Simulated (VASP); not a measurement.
# MgNiH (P4/mmm) in VASP: a series of runs, part 2 of 3

VASP 6.6.1. The steps go on from the part before.

### Step 3. Single point, PBEsol

This run uses another cell than the first one, of 10.08 Å³/atom.

Input file INCAR:

```
SYSTEM = MgNiH
  ALGO = Normal
  EDIFF = 1E-7
  ENCUT = 520
  GGA = PS
  ISIF = 2
  ISMEAR = 0
  LASPH = .True.
  LCHARG = .True.
  LELF = .True.
  LREAL = .False.
  LVHAR = .True.
  LWAVE = .False.
  NBANDS = 14
  NELM = 60
  PREC = Accurate
  SIGMA = 0.1
```

Input file KPOINTS:

```
k-points
0
Gamma
  14 14 14
  0 0 0
```

Input file POSCAR:

```
MgNiH
1.0
    3.0667272412      0.0000000000      0.0000000000
    0.0000000000      3.0667272412      0.0000000000
    0.0000000000      0.0000000000      3.2140477783
Mg Ni H
1 1 1
Direct
    0.0000000000      0.0000000000      0.0000000000
    0.5000000000      0.5000000000      0.5000000000
    0.5000000000      0.5000000000      0.0000000000
```

Potentials or basis: VASP PAW PBE potentials, release 64 (Mg, Ni, H).

Started as:

```
> cat potpaw_PBE.64/Mg/POTCAR potpaw_PBE.64/Ni/POTCAR potpaw_PBE.64/H/POTCAR > POTCAR
> mpirun -np 1 vasp_std > vasp.out
```

OUTCAR:

```text
SYSTEM = MgNiH
   EDIFF = 1E-7
   ENCUT = 520
   GGA = PS
   ISIF = 2
   ISMEAR = 0
   LASPH = .True.
   LREAL = .False.
   NELM = 60
   PREC = Accurate

 ion  position               nearest neighbor table
   1  0.000  0.000  0.000-   3 2.17   3 2.17   3 2.17   3 2.17   2 2.70   2 2.70   2 2.70   2 2.70
                             2 2.70   2 2.70   2 2.70   2 2.70
   2  0.500  0.500  0.500-   3 1.61   3 1.61   1 2.70   1 2.70   1 2.70   1 2.70   1 2.70   1 2.70
                             1 2.70   1 2.70
   3  0.500  0.500  0.000-   2 1.61   2 1.61   1 2.17   1 2.17   1 2.17   1 2.17

  LATTYP: Found a simple tetragonal cell.
 ALAT       =     3.0667272412
 C/A-ratio  =     1.0480383567

  Lattice vectors:

 A1 = (   3.0667272412,   0.0000000000,   0.0000000000)
 A2 = (   0.0000000000,   3.0667272412,   0.0000000000)
 A3 = (   0.0000000000,   0.0000000000,   3.2140477783)

Analysis of symmetry for initial positions (statically):
=====================================================================
 Subroutine PRICEL returns:
 Original cell was already a primitive cell.

 Routine SETGRP: Setting up the symmetry group for a
 simple tetragonal supercell.

 Subroutine GETGRP returns: Found 16 space group operations
 (whereof 16 operations were pure point group operations)
 out of a pool of 16 trial point group operations.

The static configuration has the point symmetry D_4h.

Analysis of symmetry for dynamics (positions and initial velocities):
=====================================================================
 Subroutine PRICEL returns:
 Original cell was already a primitive cell.

 Routine SETGRP: Setting up the symmetry group for a
 simple tetragonal supercell.

 Subroutine GETGRP returns: Found 16 space group operations
 (whereof 16 operations were pure point group operations)
 out of a pool of 16 trial point group operations.

The dynamic configuration has the point symmetry D_4h.

 Subroutine INISYM returns: Found 16 space group operations
 (whereof 16 operations are pure point group operations),
 and found     1 'primitive' translations

----------------------------------------------------------------------------------------

                                     Primitive cell

  volume of cell :      30.2275

  direct lattice vectors                    reciprocal lattice vectors
     3.066727241  0.000000000  0.000000000     0.326080516  0.000000000  0.000000000
     0.000000000  3.066727241  0.000000000     0.000000000  0.326080516  0.000000000
     0.000000000  0.000000000  3.214047778     0.000000000  0.000000000  0.311134143

  length of vectors
     3.066727241  3.066727241  3.214047778     0.326080516  0.326080516  0.311134143

  position of ions in fractional coordinates (direct lattice)
     0.000000000  0.000000000  0.000000000
     0.500000000  0.500000000  0.500000000
     0.500000000  0.500000000  0.000000000

  ion indices of the primitive-cell ions
   primitive index   ion index
                 1           1
                 2           2
                 3           3

----------------------------------------------------------------------------------------

 KPOINTS: k-points

[... 28 lines left out ...]
  0.285714  0.000000  0.000000      4.000000
  0.357143  0.000000  0.000000      4.000000
[... 16 lines left out ...]
  0.285714  0.214286  0.000000      8.000000
  0.357143  0.214286  0.000000      8.000000
 [... further k-points ...]
   k-points           NKPTS =    288   k-points in BZ     NKDIM =    288   number of bands    NBANDS=     14
   number of dos      NEDOS =    301   number of ions     NIONS =      3
   total plane-waves  NPLWV =  13824
   dimension x,y,z NGX =    24 NGY =   24 NGZ =   24
   dimension x,y,z NGXF=    48 NGYF=   48 NGZF=   48
   ions per type =               1   1   1
   NGX,Y,Z   is equivalent  to a cutoff of  13.01, 13.01, 12.41 a.u.
   NGXF,Y,Z  is equivalent  to a cutoff of  26.02, 26.02, 24.83 a.u.
 SYSTEM =  MgNiH
   PREC   = accura    normal or accurate (medium, high low for compatibility)
   ISTART =      0    job   : 0-new  1-cont  2-samecut
   ICHARG =      2    charge: 1-file 2-atom 10-const
   ISPIN  =      1    spin polarized calculation?
   LNONCOLLINEAR =      F non collinear calculations
   LSORBIT =      F    spin-orbit coupling
   LASPH  =      T    aspherical Exc in radial PAW
   ENCUT  =  520.0 eV  38.22 Ry    6.18 a.u.   5.70  5.70  5.98*2*pi/ulx,y,z
   NELM   =     60;   NELMIN=  2; NELMDL= -5     # of ELM steps
   EDIFF  = 0.1E-06   stopping-criterion for ELM
   LREAL  =      F    real-space projection
   EDIFFG = 0.1E-05   stopping-criterion for IOM
   NSW    =      0    number of steps for IOM
   IBRION =     -1    ionic relax: 0-MD 1-quasi-New 2-CG
   NFREE  =      0    steps in history (QN), initial steepest desc. (CG)
   ISIF   =      2    stress and relaxation
   ISYM   =      2    0-nonsym 1-usesym 2-fastsym
   POTIM  = 0.5000    time-step for ionic-motion
   TEBEG  =    0.0;   TEEND  =   0.0 temperature during run
   PSTRESS=    0.0 pullay stress
   NELECT =      13.0000    total number of electrons
   NUPDOWN=      -1.0000    fix difference up-down
   EMIN   =  10.00;   EMAX   =-10.00  energy-range for DOS
   EFERMI =   0.00;   METHOD = LEGACY
   ISMEAR =     0;   SIGMA  =   0.10  broadening in eV -4-tet -1-fermi 0-gaus
   EFERMI_NEDOS =   21; number of points for ismear=-14 and -15
   IALGO  =     38    algorithm
   IMIX   =      4    mixing-type and parameters
     AMIX     =   0.40;   BMIX     =  1.00
     AMIX_MAG =   1.60;   BMIX_MAG =  1.00
  volume/ion in A,a.u.               =      10.08        68.00
  Fermi-wavevector in a.u.,A,eV,Ry     =   1.235725  2.335181 20.776309  1.527016
  Thomas-Fermi vector in A             =   2.370362
   LORBIT       =      0    0 simple, 1 ext, 2 COOP (PROOUT), +10 PAW based schemes
   GGA     = PS    functional components
   LHFCALC =     F    Hartree Fock is set to
   AEXX    =    0.0000 exact exchange contribution
   IVDW    =     0    specifies the selected vdW correction
   LEPSILON=     F    determine dielectric tensor
   LRPA    =     F    only Hartree local field effects (RPA)
 non-spin polarized calculation
 Gauss-broadening in eV      SIGMA  =   0.10
  energy-cutoff  :      520.00
  volume of cell :       30.23
 maximum number of plane-waves:       836
 NGX is ok and might be reduce to    24
   NGX = 11   NGY = 11   NGZ = 11

 number of electron      13.0000011 magnetization

 Free energy of the ion-electron system (eV)
  ---------------------------------------------------
  ext. energy  EPLUGINS =         0.00000000
  ---------------------------------------------------
  free energy    TOTEN  =       -11.80435523 eV

  energy without entropy =      -11.80063379  energy(sigma->0) =      -11.80249451

 E-fermi :   5.7427     XC(G=0): -11.1042

 val. band max:        5.7113582848   @ k =   0.1429   0.0000   0.2857
 cond. band min:       5.7547619210   @ k =   0.3571   0.3571   0.4286
 fundamental gap:      0.0434036362
 Fermi energy:         5.7427410257

 k-point     1 :       0.0000    0.0000    0.0000
  band No.  band energies     occupation
      1      -4.5665      2.00000
      2       1.7309      2.00000
      3       3.4969      2.00000
      4       4.2997      2.00000
      5       4.2997      2.00000
      6       4.7111      2.00000
      7      10.7694      0.00000
      8      11.1244      0.00000
      9      12.1431      0.00000
     10      12.1431      0.00000
     11      14.0611      0.00000
     12      17.2071      0.00000
     13      23.2631      0.00000
     14      25.5557      0.00000
[... 377 lines left out ...]
      1      -2.7447      2.00000
      2       2.1236      2.00000
      3       3.6158      2.00000
      4       3.9278      2.00000
      5       4.1564      2.00000
      6       4.2120      2.00000
      7       6.0621      0.00001
      8       9.1240      0.00000
      9      13.6272      0.00000
     10      13.6457      0.00000
     11      15.5303      0.00000
     12      18.8384      0.00000
     13      19.3243      0.00000
     14      21.6000      0.00000

 [... further k-points ...]
[... 5 lines left out ...]
  --------------------------------------------------------------------------------------
  -------------------------------------------------------------------------------------
  Total       -0.0064092     -0.0064092      0.0230740      0.0000000      0.0000000      0.0000000
  in kB       -0.3397106     -0.3397106      1.2230108      0.0000000      0.0000000      0.0000000
  external PRESSURE =       0.1811966 kB  Pullay stress =       0.0000000 kB

 VOLUME and BASIS-vectors are now :
 -----------------------------------------------------------------------------
  energy-cutoff  :      520.00
  volume of cell :       30.23
      direct lattice vectors                 reciprocal lattice vectors
     3.066727241  0.000000000  0.000000000     0.326080516  0.000000000  0.000000000
     0.000000000  3.066727241  0.000000000     0.000000000  0.326080516  0.000000000
     0.000000000  0.000000000  3.214047778     0.000000000  0.000000000  0.311134143

 POSITION                                       TOTAL-FORCE (eV/Angst)
 -----------------------------------------------------------------------------------
      0.00000      0.00000      0.00000         0.000000      0.000000      0.000000
      1.53336      1.53336      1.60702         0.000000      0.000000      0.000000
      1.53336      1.53336      0.00000         0.000000      0.000000      0.000000
 -----------------------------------------------------------------------------------
    total drift:                                0.000000     -0.000000     -0.000000

  FREE ENERGIE OF THE ION-ELECTRON SYSTEM (eV)
  ---------------------------------------------------
  free  energy   TOTEN  =       -11.8043552314 eV

  energy  without entropy=      -11.8006337948  energy(sigma->0) =      -11.80249451
```

OSZICAR:

```text
N       E                     dE             d eps       ncg     rms          rms(c)
DAV:   1     0.406514545379E+02    0.40651E+02   -0.57535E+03  8216   0.952E+02
DAV:   2    -0.113572801501E+02   -0.52009E+02   -0.47267E+02  8436   0.176E+02
DAV:   3    -0.132116001735E+02   -0.18543E+01   -0.18408E+01 10262   0.379E+01
DAV:   4    -0.132292884257E+02   -0.17688E-01   -0.17686E-01  9124   0.341E+00
DAV:   5    -0.132296986111E+02   -0.41019E-03   -0.41018E-03 10336   0.550E-01    0.116E+01
DAV:   6    -0.154539153925E+02   -0.22242E+01   -0.47188E+01  9570   0.920E+01    0.163E+01
DAV:   7    -0.118813948977E+02    0.35725E+01   -0.13305E+01  9924   0.546E+01    0.170E+00
DAV:   8    -0.118282746191E+02    0.53120E-01   -0.41534E-01 10594   0.711E+00    0.129E+00
DAV:   9    -0.118054717805E+02    0.22803E-01   -0.86157E-02 10640   0.384E+00    0.299E-01
DAV:  10    -0.118043920663E+02    0.10797E-02   -0.55743E-03 10044   0.854E-01    0.770E-02
DAV:  11    -0.118043588819E+02    0.33184E-04   -0.24262E-04  9766   0.140E-01    0.131E-02
DAV:  12    -0.118043562098E+02    0.26721E-05   -0.12181E-05  9750   0.310E-02    0.105E-02
DAV:  13    -0.118043552396E+02    0.97020E-06   -0.41186E-06 10542   0.262E-02    0.108E-03
DAV:  14    -0.118043552314E+02    0.82493E-08   -0.10538E-07  6270   0.315E-03
   1 F= -.11804355E+02 E0= -.11802495E+02  d E =-.372144E-02
```

Wall time 100 s (1 thread of Intel Xeon Platinum 8375C at 2.90GHz (Ice Lake), shared host); peak memory 0.26 GiB.

Results:

```yaml
Free_energy: -11.8044 eV
Pressure: 0.0 GPa
Band_gap_on_the_k_mesh: zero (an odd number of electrons leaves a band half filled)
```

Stress tensor (GPa, compression positive):
```
-0.03  0.00  0.00
 0.00 -0.03  0.00
 0.00  0.00  0.12
```

Levels at points of the mesh, in eV from the Fermi level:
| k point | band 5 | band 6 | band 7 | band 8 | band 9 | band 10 |
| --- | --- | --- | --- | --- | --- | --- |
| (0.00, 0.00, 0.00) | -1.44 | -1.03 | 5.03 | 5.38 | 6.40 | 6.40 |
| (0.50, 0.00, 0.00) | -1.45 | -1.38 | -0.48 | 7.82 | 8.37 | 8.58 |
| (0.50, 0.50, 0.00) | -1.04 | -1.04 | -0.71 | 0.29 | 4.00 | 11.86 |
| (0.00, 0.00, 0.50) | -1.87 | -1.52 | -0.99 | 7.26 | 8.83 | 9.90 |
| (0.50, 0.00, 0.50) | -1.49 | -1.39 | -0.76 | 0.78 | 3.09 | 9.50 |
| (0.50, 0.50, 0.50) | -1.54 | -0.70 | 2.57 | 2.57 | 4.73 | 4.73 |

Caveat: the PAW data sets were made with another functional, which shifts forces and pressure a little.

### Step 4. Single point, PBEsol

This run uses another cell than the first one, of 10.19 Å³/atom.

Input file INCAR:

```
ALGO     = Normal         # electronic algorithm
EDIFF    = 1E-7           # SCF threshold, eV
ENCUT    = 520            # plane-wave cutoff, eV
GGA      = PS             # functional
ISIF     = 2              # what is computed and relaxed
ISMEAR   = 0              # smearing method
LASPH    = T              # aspherical terms in the spheres
LCHARG   = F              # write CHGCAR
LREAL    = F              # projectors in reciprocal space
LWAVE    = F              # write WAVECAR
NBANDS   = 14             # bands
NELM     = 80             # most SCF steps
PREC     = Accurate       # precision mode
SIGMA    = 0.1            # smearing width, eV
```

Input file KPOINTS:

```
k-points
0
Gamma
  14 14 14
```

Input file POSCAR:

```
MgNiH
1.0
    3.0827584935      0.0000000000      0.0000000000
    0.0000000000      3.0827584935      0.0000000000
    0.0000000000      0.0000000000      3.2167378910
Mg Ni H
1 1 1
Direct
    0.0000000000      0.0000000000      0.0000000000
    0.5000000000      0.5000000000      0.5000000000
    0.5000000000      0.5000000000      0.0000000000
```

Started as:

```
> cat potpaw_PBE.64/Mg/POTCAR potpaw_PBE.64/Ni/POTCAR potpaw_PBE.64/H/POTCAR > POTCAR
> mpirun -np 1 vasp_std > vasp.out
```

Run time: 1.7 min. Hardware: 1 thread of Intel Xeon Platinum 8375C at 2.90GHz (Ice Lake), shared host; peak memory 0.26 GiB.

The run converged. Its results:

```yaml
Free_energy: -11.8034 eV
Pressure: -1.0 GPa
Band_gap_on_the_k_mesh: zero (an odd number of electrons leaves a band half filled)
```

Stress tensor (GPa, compression positive):
```
-1.06  0.00  0.00
 0.00 -1.06  0.00
 0.00  0.00 -0.89
```

Levels at points of the mesh, in eV from the Fermi level:
```tsv
k point	band 5	band 6	band 7	band 8	band 9	band 10
(0.00, 0.00, 0.00)	-1.43	-1.03	5.07	5.36	6.31	6.31
(0.50, 0.00, 0.00)	-1.43	-1.37	-0.49	7.84	8.31	8.57
(0.50, 0.50, 0.00)	-1.04	-1.04	-0.71	0.27	3.91	11.81
(0.00, 0.00, 0.50)	-1.86	-1.50	-0.98	7.16	8.80	9.80
(0.50, 0.00, 0.50)	-1.48	-1.38	-0.74	0.76	3.06	9.41
(0.50, 0.50, 0.50)	-1.53	-0.69	2.56	2.56	4.70	4.70
```

Caveat: the PAW data sets were made with another functional, which shifts forces and pressure a little.

[end of part 2 of 3]
